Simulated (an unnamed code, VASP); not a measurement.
# Cross-check of AlSi23O48 ([AlO4]0 centre in alpha-quartz) between VASP and the unnamed code, part 2 of 2

Wanted: the spread between two codes on one cell, functional and k mesh. The cell is taken from a series of runs on this material, whose earlier steps may have relaxed, scaled, displaced or heated it; both programs get it as it stands.

VASP 6.6.1 and the unnamed code.

So far: Starting point; the unnamed code: single point, HSE06.

In doubt: the hybrid run may have settled on a false gap or state (step 2), so the values of those runs are not to be relied on.

## Step 3: VASP: single point, HSE06

Level of this step: HSE06, spin-polarised from a ferromagnetic start; plane waves and PAW (Si, O, Al) (VASP).

The same cell, functional, mesh and smearing now go to VASP, with its own data sets.

Lines of VASP's logs that name or quote its potential files are left out.

The run reads the wave functions of an earlier VASP run, which isn't shown here.

Contents of INCAR:

```
SYSTEM = AlSi23O48
PREC = Accurate
ENCUT = 520
EDIFF = 1E-06
NELM = 100
ISMEAR = -1
SIGMA = 0.01
LREAL = Auto
ALGO = Normal
LHFCALC = .TRUE.
AEXX = 0.25
GGA = PE
HFSCREEN = 0.208
LASPH = .TRUE.
NBANDS = 241
ISPIN = 2
MAGMOM = -0 -0 -0 -0 -0 -0 0 -0 -0 -0 -0 -0 -0 -0 0 -0 -0 -0 -0 -0 -0 -0 -0 0.21 0.03 0 0 0 0.12 0 0 0.12 0.21 0.03 0 0.02 0.01 0 0 0.01 0.01 0 0 0 0 0 0 0 0 0 0 0 0 0 0.01 0.01 0.02 0.01 0 0 0 0 0 0 0 0 0 0 0 0 0 -0
PRECFOCK = Fast
LORBIT = 11
LWAVE = .FALSE.
LCHARG = .FALSE.
ISIF = 2
NUPDOWN = 1
```

Contents of POSCAR:

```
AlSi23O48
1.0
   10.0366768470      0.0000000000      0.0000000000
   -5.0183384235      8.6920171190      0.0000000000
    0.0000000000      0.0000000000     11.0179479838
Si O Al
23 48 1
Direct
    0.2365588511      0.9992054086      0.3304365473
    0.0023494100      0.2386714129      0.1674279578
    0.2643799604      0.2644690010      0.0000342307
    0.2385266530      0.0024564883      0.8326159991
    0.9990501974      0.2366594235      0.6696581599
    0.2358339210      0.5072581527      0.3317335937
    0.9964268678      0.7325371604      0.1666331579
    0.2597578450      0.7625321659      0.9992714686
    0.2373989194      0.5000625787      0.8334725530
    0.0001273988      0.7399381719      0.6669968946
    0.2607369088      0.7655393452      0.4985006515
    0.7398678726      0.0002229558      0.3330679107
    0.4999562179      0.2374624519      0.1666103544
    0.7624010830      0.2598951866      0.0007896224
    0.7323360966      0.9965768434      0.8334241861
    0.5070546358      0.2360405463      0.6683211579
    0.7654040075      0.2608501051      0.5015339481
    0.7357247061      0.4962696483      0.3351867069
    0.4992084273      0.7418423493      0.1646240397
    0.7599457801      0.7601035542      0.0000295713
    0.7417410613      0.4993614887      0.8354275976
    0.4961514002      0.7358595830      0.6648523509
    0.7592621610      0.7593625483      0.5000394743
    0.2057822178      0.1304686372      0.3854867554
    0.3705459280      0.0756567144      0.2266494293
    0.4236166434      0.2946519843      0.0633121677
    0.1318728088      0.2096421710      0.1039084757
    0.0778968107      0.3750464176      0.2683193957
    0.2961384855      0.4406429244      0.4379013954
    0.2094521912      0.1319276628      0.8961766330
    0.3748869332      0.0780677950      0.7317200632
    0.4403333526      0.2963858401      0.5622558119
    0.1302351998      0.2058140601      0.6145552559
    0.0755972992      0.3706576368      0.7734224212
    0.2946310238      0.4237129111      0.9367232412
    0.2018819171      0.6365682789      0.3909928170
    0.3670425694      0.5836111463      0.2261268625
    0.4207105958      0.7983835454      0.0626950039
    0.1234870569      0.7017125629      0.1005591994
    0.0785987330      0.8646106822      0.2699572204
    0.2940567360      0.9269121343      0.4375330169
    0.2089551575      0.6305220135      0.8954922868
    0.3676605957      0.5760980202      0.7277982073
    0.4186473319      0.7912049313      0.5610403620
    0.1285079786      0.7099698815      0.6026553221
    0.0792616403      0.8757039598      0.7681900972
    0.2878362794      0.9212174777      0.9375817197
    0.7098507359      0.1285466253      0.3974480437
    0.8756168864      0.0794058807      0.2318683836
    0.9210977200      0.2878987768      0.0624150544
    0.6304604243      0.2090480804      0.1046348235
    0.5759431536      0.3677588170      0.2722691235
    0.7911617185      0.4187578982      0.4389255316
    0.7015430611      0.1236934331      0.8994358824
    0.8644748780      0.0787113985      0.7301483619
    0.9267371466      0.2941905284      0.5626009423
    0.6363173243      0.2020996060      0.6089497318
    0.5834874651      0.3672119599      0.7739458210
    0.7982001487      0.4208610178      0.9374229022
    0.7058923302      0.6258485503      0.3972593224
    0.8677680834      0.5736112073      0.2304142077
    0.9176727480      0.7906950586      0.0659812555
    0.6245582613      0.7068834443      0.1011538633
    0.5807729622      0.8748756010      0.2675376614
    0.7909633151      0.9181977624      0.4357090552
    0.7068792185      0.6248039871      0.8988513554
    0.8748050151      0.5808339841      0.7325235584
    0.9180925595      0.7909964976      0.5643367418
    0.6257923341      0.7060701826      0.6028430335
    0.5734340910      0.8679553035      0.7695968306
    0.7904122606      0.9178233595      0.9341390169
    0.2692644851      0.2695281440      0.5000066462
```

Contents of KPOINTS:

```
Automatic mesh
0
Gamma
1 1 1
0 0 0
```

The projector-augmented-wave data sets are Si, O and Al (PBE family, release 64).

The run is started by

```sh
$ export OMP_NUM_THREADS=3
$ mpirun -np 1 vasp_gam
```

Numbers of over 12 decimals in the logs are rounded to 6 here.

Log:

```text
[banner, memory and clock lines left out]
running    1 mpi-ranks, on    1 nodes
[...]
Offloading initialized ...    1 GPUs detected
[...]
LDA part: xc-table for (Slater+PW92), standard interpolation
 found WAVECAR, reading the header
 POSCAR, INCAR and KPOINTS ok, starting setup
[...]
reading WAVECAR
 the WAVECAR file was read successfully
 initial charge from wavefunction
 entering main loop
       N       E                     dE             d eps       ncg     rms          rms(c)
DAV:   1    -0.694008113027E+03   -0.69401E+03   -0.11865E+01  1080   0.876E+00    0.166E+01
DAV:   2    -0.694122349613E+03   -0.11424E+00   -0.61300E-01  1136   0.182E+00    0.124E+01
DAV:   3    -0.694077114374E+03    0.45235E-01   -0.14769E-01  1112   0.109E+00    0.769E+00
DAV:   4    -0.694066472353E+03    0.10642E-01   -0.36281E-02  1096   0.498E-01    0.444E+00
[...]
DAV:  18    -0.694060558749E+03   -0.19880E-05   -0.29169E-05  1056   0.130E-02    0.133E-02
DAV:  19    -0.694060559480E+03   -0.73045E-06   -0.21708E-05  1056   0.129E-02    0.112E-02
DAV:  20    -0.694060558751E+03    0.72921E-06   -0.99458E-06  1024   0.102E-02
   1 F= -.69406056E+03 E0= -.69406056E+03  d E =-.289066E-11  mag=     1.0000
```

OUTCAR, selected parts (step 3):

```text
  Total      -28.0752818    -29.5823204    -28.5539803     -1.2944272      0.0757151     -0.1715346
  in kB      -46.7975885    -49.3096122    -47.5955124     -2.1576300      0.1262065     -0.2859243
  external PRESSURE =     -47.9009044 kB  Pullay stress =       0.0000000 kB

 POSITION                                       TOTAL-FORCE (eV/Angst)
 -----------------------------------------------------------------------------------
     -2.64009      8.68511      3.64073         0.406998     -0.531760     -0.310265
     -1.17415      2.07454      1.84471        -0.037321      0.012913     -0.054802
      1.32630      2.29877      0.00038         0.025721      0.044753      0.000599
      2.38169      0.02135      9.17372         0.029497     -0.027619      0.056890
      8.83951      2.05705      7.37826        -0.668552      0.089562      0.313629
     -0.17860      4.40910      3.65502        -0.096322      0.158483     -0.209647
[...]
0.21598      6.93956      0.69077        -0.124461     -0.277777      0.138205
     -2.28203      6.09930      1.10796        -0.148569      0.311940     -0.123578
     -3.55004      7.51521      2.97437         0.282118      0.140821     -0.058794
     -1.70021      8.05674      4.82072        -0.311928     -0.125404     -0.221952
     -1.06696      5.48051      9.86649         0.293920     -0.016703      0.129246
      0.79904      5.00745      8.01884        -0.180810      0.227682      0.151905
      0.23129      6.87717      6.18151        -0.145718     -0.256318      0.145196
[...]
-----------------------------------------------------------------------------------
    total drift:                                0.005945      0.015931     -0.002181

  FREE ENERGIE OF THE ION-ELECTRON SYSTEM (eV)
  ---------------------------------------------------
  free  energy   TOTEN  =      -694.0605587507 eV

  energy  without entropy=     -694.0605587507  energy(sigma->0) =     -694.06055875

 magnetization (x)
# of ion       s       p       d       tot
------------------------------------------
    1       -0.002  -0.004   0.000  -0.006
    2       -0.000  -0.000   0.000  -0.000
    3       -0.000  -0.000   0.000  -0.000
    4       -0.000  -0.000   0.000  -0.000
    5       -0.002  -0.004   0.000  -0.006
    6       -0.001  -0.003   0.000  -0.004
    7        0.000   0.000   0.000   0.000
    8       -0.000  -0.000   0.000  -0.000
    9       -0.000  -0.000   0.000  -0.001
   10       -0.000   0.000   0.000  -0.000
   11       -0.000  -0.001   0.000  -0.001
   12       -0.000   0.000   0.000  -0.000
   13       -0.000  -0.000   0.000  -0.001
[...]
--------------------------------------------------
tot          0.006   0.877   0.000   0.883

[... 3 further parts left out ...]
[key lines of the parts left out:]
E-fermi :  -0.1947
```

The run ends at a pressure of -4.79 GPa, with forces up to 0.74 eV/Å.

## Step 4: Comparison

Known differences besides the potentials themselves: exact exchange at q = 0 is treated differently, which shows on coarse meshes; VASP keeps PBE cores, the unnamed code makes them for the functional; the cutoff is 420 eV in the unnamed code and 520 eV in VASP (PREC = Accurate, projectors in real space); VASP takes a coarser grid for exact exchange (PRECFOCK = Fast); site moments are counted in spheres of each program's own size. Total energies have different zeros and are not compared.

The two programs side by side:

| quantity | unnamed code | VASP | difference |
| --- | --- | --- | --- |
| total moment, fixed by the input (μB) | 1.00 | 1.00 | 0.00 |
| moment on O33 (μB) | 0.21 | 0.23 | -0.02 |
| moment on O24 (μB) | 0.21 | 0.23 | -0.02 |
| moment on O32 (μB) | 0.12 | 0.13 | -0.01 |
| moment on O29 (μB) | 0.12 | 0.13 | -0.01 |

Forces on 10 of the 72 atoms, those with the largest forces and the largest differences (eV/Å; atoms numbered as in POSCAR):

```csv
atom,"unnamed code x, y, z","VASP x, y, z"
Si1,"0.416, -0.532, -0.304","0.407, -0.532, -0.310"
Si5,"-0.671, 0.097, 0.307","-0.669, 0.090, 0.314"
Si6,"-0.072, 0.163, -0.187","-0.096, 0.158, -0.210"
Si16,"0.183, 0.013, 0.194","0.197, -0.014, 0.223"
O25,"-0.315, 0.227, 0.302","-0.325, 0.239, 0.310"
O34,"0.353, -0.161, -0.301","0.368, -0.165, -0.310"
O36,"0.331, 0.042, 0.217","0.348, 0.043, 0.219"
O49,"-0.159, 0.223, 0.159","-0.178, 0.239, 0.172"
O57,"-0.131, 0.308, -0.215","-0.141, 0.324, -0.216"
Al72,"0.217, 0.376, -0.003","0.212, 0.378, -0.007"
```

The forces differ by 12 meV/Å r.m.s., which is 6.4 % of the r.m.s. force of 0.188 eV/Å (both taken over all components).

## Step 5: Outcome

| Quantity | Value |
| --- | --- |
| r.m.s. force difference (single point, HSE06) | 12 meV/Å |

In words: The r.m.s. force difference is 12 meV/Å (single point, HSE06), at about the 12 meV/Å picked in this series as the mark of a large difference. What causes the difference of the single point, HSE06 pair stays open here. Such differences can come from data sets, numerical settings and the points named under the comparisons, not from the functional's error against experiment.

[Lines on the potential files, build, host, timing and source positions are cut from VASP's logs without a mark.]

[Logs are printed without paths, hosts, clocks, repeated set-up lines and the standing remarks that a program may print on its own settings, such as how far it seeks lower states.]

[Hosts, paths, dates, database ids (printed as entryN), source tags and the programs' standing remarks are cut or masked in the printed files.]

[VASP runs that did not converge can be left out without a line of their own.]
